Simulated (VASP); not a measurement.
# Cs2ScTlBr6 (Fm-3m) in VASP: single point with PBEsol

Aim: the single point of Cs2ScTlBr6 with PBEsol.

Program: VASP 6.6.1. These are calculated values, not measurements. Logs are shortened: lines on timing, memory, paths and dates and some standing lists are left out, and cuts for length are marked.

## Step 1: The cell of the first run

Symmetry: Fm-3m, No. 225, cubic system. Conventional cell: a = 11.452 Å, b = 11.452 Å, c = 11.452 Å, α = 90.00°, β = 90.00°, γ = 90.00°. Within 5.3 Å of Cs (site symmetry -43m) lie 12 Br at 4.06 Å and 4 Tl at 4.96 Å and 4 Sc at 4.96 Å. Sc (site symmetry m-3m) has 6 Br at 2.56 Å within 3.4 Å. Within 4.2 Å of Tl (site symmetry m-3m) lie 6 Br at 3.16 Å. Within 3.4 Å of Br (site symmetry 4mm) lie 1 Sc at 2.56 Å and 1 Tl at 3.16 Å.

## Step 2: Single point, PBEsol (atoms displaced along a vibrational mode)

INCAR

```
SYSTEM = Cs2ScTlBr6
PREC = Accurate
ENCUT = 520
EDIFF = 1E-6
ISMEAR = 0
SIGMA = 0.05
LREAL = .False.
LASPH = .True.
NELM = 100
ALGO = Normal
ISIF = 2
LWAVE = .False.
LCHARG = .False.
GGA = PS
NBANDS = 53
```

KPOINTS

```
Automatic mesh
0
Gamma
  4 4 4
  0 0 0
```

POSCAR

```
Cs2ScTlBr6
1.0
    0.0000000000      5.7262418863      5.7262418863
    5.7262418863      0.0000000000      5.7262418863
    5.7262418863      5.7262418863      0.0000000000
Cs Sc Tl Br
2 1 1 6
Direct
    0.7500000000      0.7500000000      0.7500000000
    0.2500000000      0.2500000000      0.2500000000
    0.0000000000      0.0000000000      0.0000000000
    0.5000000000      0.5000000000      0.5000000000
    0.7761717530      0.2238282470      0.2238282470
    0.2238282470      0.2238282470      0.7761717530
    0.2238282470      0.7761717530      0.7761717530
    0.2238282470      0.7761717530      0.2238282470
    0.7761717530      0.2238282470      0.7761717530
    0.7761717530      0.7761717530      0.2238282470
```

Potentials or basis: VASP PAW PBE potentials, release 64 (Cs_sv, Sc_sv, Tl_d, Br).

The run is started by

```
$ cat potpaw_PBE.64/Cs_sv/POTCAR potpaw_PBE.64/Sc_sv/POTCAR potpaw_PBE.64/Tl_d/POTCAR potpaw_PBE.64/Br/POTCAR > POTCAR
$ mpirun -np 1 vasp_std > vasp.out
```

OUTCAR:

```text
SYSTEM = Cs2ScTlBr6
   PREC = Accurate
   ENCUT = 520
   EDIFF = 1E-6
   ISMEAR = 0
   LREAL = .False.
   LASPH = .True.
   NELM = 100
   ISIF = 2
   GGA = PS

 ion  position               nearest neighbor table
   1  0.750  0.750  0.750-
   2  0.250  0.250  0.250-
   3  0.000  0.000  0.000-   5 2.56   6 2.56   7 2.56   8 2.56   9 2.56  10 2.56
   4  0.500  0.500  0.500-   5 3.16   6 3.16   7 3.16   8 3.16   9 3.16  10 3.16
   5  0.776  0.224  0.224-   3 2.56   4 3.16
   6  0.224  0.224  0.776-   3 2.56   4 3.16
   7  0.224  0.776  0.776-   3 2.56   4 3.16
   8  0.224  0.776  0.224-   3 2.56   4 3.16
   9  0.776  0.224  0.776-   3 2.56   4 3.16
  10  0.776  0.776  0.224-   3 2.56   4 3.16

  LATTYP: Found a face centered cubic cell.
 ALAT       =    11.4524837726

  Lattice vectors:

 A1 = (   0.0000000000,   5.7262418863,   5.7262418863)
 A2 = (   5.7262418863,   0.0000000000,   5.7262418863)
 A3 = (   5.7262418863,   5.7262418863,   0.0000000000)

Analysis of symmetry for initial positions (statically):
=====================================================================
 Subroutine PRICEL returns:
 Original cell was already a primitive cell.

 Routine SETGRP: Setting up the symmetry group for a
 face centered cubic supercell.

 Subroutine GETGRP returns: Found 48 space group operations
 (whereof 48 operations were pure point group operations)
 out of a pool of 48 trial point group operations.

The static configuration has the point symmetry O_h .

Analysis of symmetry for dynamics (positions and initial velocities):
=====================================================================
 Subroutine PRICEL returns:
 Original cell was already a primitive cell.

 Routine SETGRP: Setting up the symmetry group for a
 face centered cubic supercell.

 Subroutine GETGRP returns: Found 48 space group operations
 (whereof 48 operations were pure point group operations)
 out of a pool of 48 trial point group operations.

The dynamic configuration has the point symmetry O_h .

 Subroutine INISYM returns: Found 48 space group operations
 (whereof 48 operations are pure point group operations),
 and found     1 'primitive' translations

----------------------------------------------------------------------------------------

                                     Primitive cell

  volume of cell :     375.5252

  direct lattice vectors                    reciprocal lattice vectors
     0.000000000  5.726241886  5.726241886    -0.087317303  0.087317303  0.087317303
     5.726241886  0.000000000  5.726241886     0.087317303 -0.087317303  0.087317303
     5.726241886  5.726241886  0.000000000     0.087317303  0.087317303 -0.087317303

  length of vectors
     8.098128937  8.098128937  8.098128937     0.151238006  0.151238006  0.151238006

  position of ions in fractional coordinates (direct lattice)
     0.750000000  0.750000000  0.750000000
     0.250000000  0.250000000  0.250000000
     0.000000000  0.000000000  0.000000000
     0.500000000  0.500000000  0.500000000
     0.776171753  0.223828247  0.223828247
     0.223828247  0.223828247  0.776171753
     0.223828247  0.776171753  0.776171753
     0.223828247  0.776171753  0.223828247
     0.776171753  0.223828247  0.776171753
     0.776171753  0.776171753  0.223828247

  ion indices of the primitive-cell ions
   primitive index   ion index
                 1           1
                 2           2
                 3           3
                 4           4
                 5           5
                 6           6
                 7           7
                 8           8
                 9           9
                10          10

----------------------------------------------------------------------------------------

 KPOINTS: Automatic mesh

Automatic generation of k-mesh.
 Grid dimensions read from file:
 generate k-points for:    4    4    4

 Generating k-lattice:

  Cartesian coordinates                     Fractional coordinates (reciprocal lattice)
    -0.021829326  0.021829326  0.021829326     0.250000000  0.000000000  0.000000000
     0.021829326 -0.021829326  0.021829326     0.000000000  0.250000000  0.000000000
     0.021829326  0.021829326 -0.021829326     0.000000000  0.000000000  0.250000000

  Length of vectors
     0.037809501  0.037809501  0.037809501

  Shift w.r.t. Gamma in fractional coordinates (k-lattice)
     0.000000000  0.000000000  0.000000000

 Subroutine IBZKPT returns following result:
 ===========================================

 Found      8 irreducible k-points:

 Following reciprocal coordinates:
            Coordinates               Weight
  0.000000  0.000000  0.000000      1.000000
  0.250000  0.000000  0.000000      8.000000
  0.500000  0.000000  0.000000      4.000000
  0.250000  0.250000  0.000000      6.000000
  0.500000  0.250000  0.000000     24.000000
 -0.250000  0.250000  0.000000     12.000000
  0.500000  0.500000  0.000000      3.000000
 -0.250000  0.500000  0.250000      6.000000
   k-points           NKPTS =      8   k-points in BZ     NKDIM =      8   number of bands    NBANDS=     53
   number of dos      NEDOS =    301   number of ions     NIONS =     10
   total plane-waves  NPLWV = 216000
   dimension x,y,z NGX =    60 NGY =   60 NGZ =   60
   dimension x,y,z NGXF=   120 NGYF=  120 NGZF=  120
   ions per type =               2   1   1   6
   NGX,Y,Z   is equivalent  to a cutoff of  12.32, 12.32, 12.32 a.u.
   NGXF,Y,Z  is equivalent  to a cutoff of  24.63, 24.63, 24.63 a.u.
 SYSTEM =  Cs2ScTlBr6
   PREC   = accura    normal or accurate (medium, high low for compatibility)
   ISTART =      0    job   : 0-new  1-cont  2-samecut
   ICHARG =      2    charge: 1-file 2-atom 10-const
   ISPIN  =      1    spin polarized calculation?
   LNONCOLLINEAR =      F non collinear calculations
   LSORBIT =      F    spin-orbit coupling
   LASPH  =      T    aspherical Exc in radial PAW
   ENCUT  =  520.0 eV  38.22 Ry    6.18 a.u.  15.06 15.06 15.06*2*pi/ulx,y,z
   NELM   =    100;   NELMIN=  2; NELMDL= -5     # of ELM steps
   EDIFF  = 0.1E-05   stopping-criterion for ELM
   LREAL  =      F    real-space projection
   EDIFFG = 0.1E-04   stopping-criterion for IOM
   NSW    =      0    number of steps for IOM
   IBRION =     -1    ionic relax: 0-MD 1-quasi-New 2-CG
   NFREE  =      0    steps in history (QN), initial steepest desc. (CG)
   ISIF   =      2    stress and relaxation
   ISYM   =      2    0-nonsym 1-usesym 2-fastsym
   POTIM  = 0.5000    time-step for ionic-motion
   TEBEG  =    0.0;   TEEND  =   0.0 temperature during run
   PSTRESS=    0.0 pullay stress
   NELECT =      84.0000    total number of electrons
   NUPDOWN=      -1.0000    fix difference up-down
   EMIN   =  10.00;   EMAX   =-10.00  energy-range for DOS
   EFERMI =   0.00;   METHOD = LEGACY
   ISMEAR =     0;   SIGMA  =   0.05  broadening in eV -4-tet -1-fermi 0-gaus
   EFERMI_NEDOS =   21; number of points for ismear=-14 and -15
   IALGO  =     38    algorithm
   IMIX   =      4    mixing-type and parameters
     AMIX     =   0.40;   BMIX     =  1.00
     AMIX_MAG =   1.60;   BMIX_MAG =  1.00
  volume/ion in A,a.u.               =      37.55       253.42
  Fermi-wavevector in a.u.,A,eV,Ry     =   0.993775  1.877963 13.436971  0.987590
  Thomas-Fermi vector in A             =   2.125681
   LORBIT       =      0    0 simple, 1 ext, 2 COOP (PROOUT), +10 PAW based schemes
   GGA     = PS    functional components
   LHFCALC =     F    Hartree Fock is set to
   AEXX    =    0.0000 exact exchange contribution
   IVDW    =     0    specifies the selected vdW correction
   LEPSILON=     F    determine dielectric tensor
   LRPA    =     F    only Hartree local field effects (RPA)
 non-spin polarized calculation
 Gauss-broadening in eV      SIGMA  =   0.05
  energy-cutoff  :      520.00
  volume of cell :      375.53
 maximum number of plane-waves:     10140
   NGX = 31   NGY = 31   NGZ = 31

 number of electron      83.9999990 magnetization

 Free energy of the ion-electron system (eV)
  ---------------------------------------------------
  ext. energy  EPLUGINS =         0.00000000
  ---------------------------------------------------
  free energy    TOTEN  =       -38.05370668 eV

  energy without entropy =      -38.05370668  energy(sigma->0) =      -38.05370668

 E-fermi :   0.2772     XC(G=0):  -7.9751

 val. band max:       -0.0231608525   @ k =   0.5000   0.0000   0.0000
 cond. band min:       3.0843243591   @ k =   0.5000   0.0000   0.0000
 fundamental gap:      3.1074852116
 Fermi energy:         0.2771591675

 k-point     1 :       0.0000    0.0000    0.0000
  band No.  band energies     occupation
      1     -48.3786      2.00000
      2     -27.1309      2.00000
      3     -27.1309      2.00000
      4     -27.1309      2.00000
      5     -20.2524      2.00000
      6     -20.2480      2.00000
[... 45 lines left out ...]
     52       5.1611      0.00000
     53       5.1612      0.00000

 k-point     2 :       0.2500    0.0000    0.0000
  band No.  band energies     occupation
      1     -48.3786      2.00000
      2     -27.1309      2.00000
      3     -27.1309      2.00000
      4     -27.1309      2.00000
      5     -20.2517      2.00000
      6     -20.2486      2.00000
[... 45 lines left out ...]
     52       5.6920      0.00000
     53       5.7515      0.00000
[... 278 lines left out ...]
     52       6.2383      0.00000
     53       6.2612      0.00000

 k-point     8 :      -0.2500    0.5000    0.2500
  band No.  band energies     occupation
      1     -48.3786      2.00000
      2     -27.1309      2.00000
      3     -27.1309      2.00000
      4     -27.1309      2.00000
      5     -20.2500      2.00000
      6     -20.2500      2.00000
[... 45 lines left out ...]
     52       6.2890      0.00000
     53       6.3164      0.00000

------------------------ aborting loop because EDIFF is reached ----------------------------------------

  FORCE on cell =-STRESS in cart. coord.  units (eV):
  Direction    XX          YY          ZZ          XY          YZ          ZX
  --------------------------------------------------------------------------------------
  -------------------------------------------------------------------------------------
  Total        1.9345551      1.9345551      1.9345551      0.0000000     -0.0000000      0.0000000
  in kB        8.2537749      8.2537749      8.2537749      0.0000000     -0.0000000      0.0000000
  external PRESSURE =       8.2537749 kB  Pullay stress =       0.0000000 kB

 VOLUME and BASIS-vectors are now :
 -----------------------------------------------------------------------------
  energy-cutoff  :      520.00
  volume of cell :      375.53
      direct lattice vectors                 reciprocal lattice vectors
     0.000000000  5.726241886  5.726241886    -0.087317303  0.087317303  0.087317303
     5.726241886  0.000000000  5.726241886     0.087317303 -0.087317303  0.087317303
     5.726241886  5.726241886  0.000000000     0.087317303  0.087317303 -0.087317303

 POSITION                                       TOTAL-FORCE (eV/Angst)
 -----------------------------------------------------------------------------------
      8.58936      8.58936      8.58936         0.000000     -0.000000     -0.000000
      2.86312      2.86312      2.86312         0.000000      0.000000      0.000000
      0.00000      0.00000      0.00000         0.000000     -0.000000     -0.000000
      5.72624      5.72624      5.72624         0.000000      0.000000      0.000000
      2.56339      5.72624      5.72624         0.640149      0.000000      0.000000
      5.72624      5.72624      2.56339         0.000000      0.000000      0.640149
      8.88909      5.72624      5.72624        -0.640149      0.000000      0.000000
      5.72624      2.56339      5.72624         0.000000      0.640149      0.000000
      5.72624      8.88909      5.72624         0.000000     -0.640149      0.000000
      5.72624      5.72624      8.88909         0.000000      0.000000     -0.640149
 -----------------------------------------------------------------------------------
    total drift:                               -0.000000     -0.000000      0.000000

  FREE ENERGIE OF THE ION-ELECTRON SYSTEM (eV)
  ---------------------------------------------------
  free  energy   TOTEN  =       -38.0537066784 eV

  energy  without entropy=      -38.0537066784  energy(sigma->0) =      -38.05370668
```

It took 3.4 min on 1 thread of AMD EPYC 7R13 (Zen 3), shared host; peak memory 0.55 GiB.

Results:

- Free energy: -38.0537 eV
- Pressure: 0.8 GPa
- Largest force: 0.640 eV/Å
- Band gap on the k mesh: 3.11 eV

Forces on the atoms (eV/Å):
```
Cs   0.000  0.000  0.000
Cs   0.000  0.000  0.000
Sc   0.000  0.000  0.000
Tl   0.000  0.000  0.000
Br   0.640  0.000  0.000
Br   0.000  0.000  0.640
Br  -0.640  0.000  0.000
Br   0.000  0.640  0.000
Br   0.000 -0.640  0.000
Br   0.000  0.000 -0.640
```

Levels at points of the mesh, in eV from the valence-band top:
```
           k point  band 38  band 39  band 40  band 41  band 42  band 43  band 44  band 45  band 46  band 47
(0.00, 0.00, 0.00)    -0.71    -0.71    -0.32    -0.32    -0.32     3.24     3.24     3.24     4.21     4.35
(0.50, 0.00, 0.00)    -0.68    -0.57    -0.57    -0.48     0.00     3.11     3.31     3.31     3.94     3.94
(0.50, 0.50, 0.00)    -0.88    -0.76    -0.73    -0.73    -0.34     3.19     3.52     3.52     4.97     4.97
```

Caveat: the cell differs from its parent crystal (atoms displaced along a vibrational mode); the PAW data sets were made with another functional, which shifts forces and pressure a little; spin-orbit coupling is left out, which moves the levels of the heavy elements.
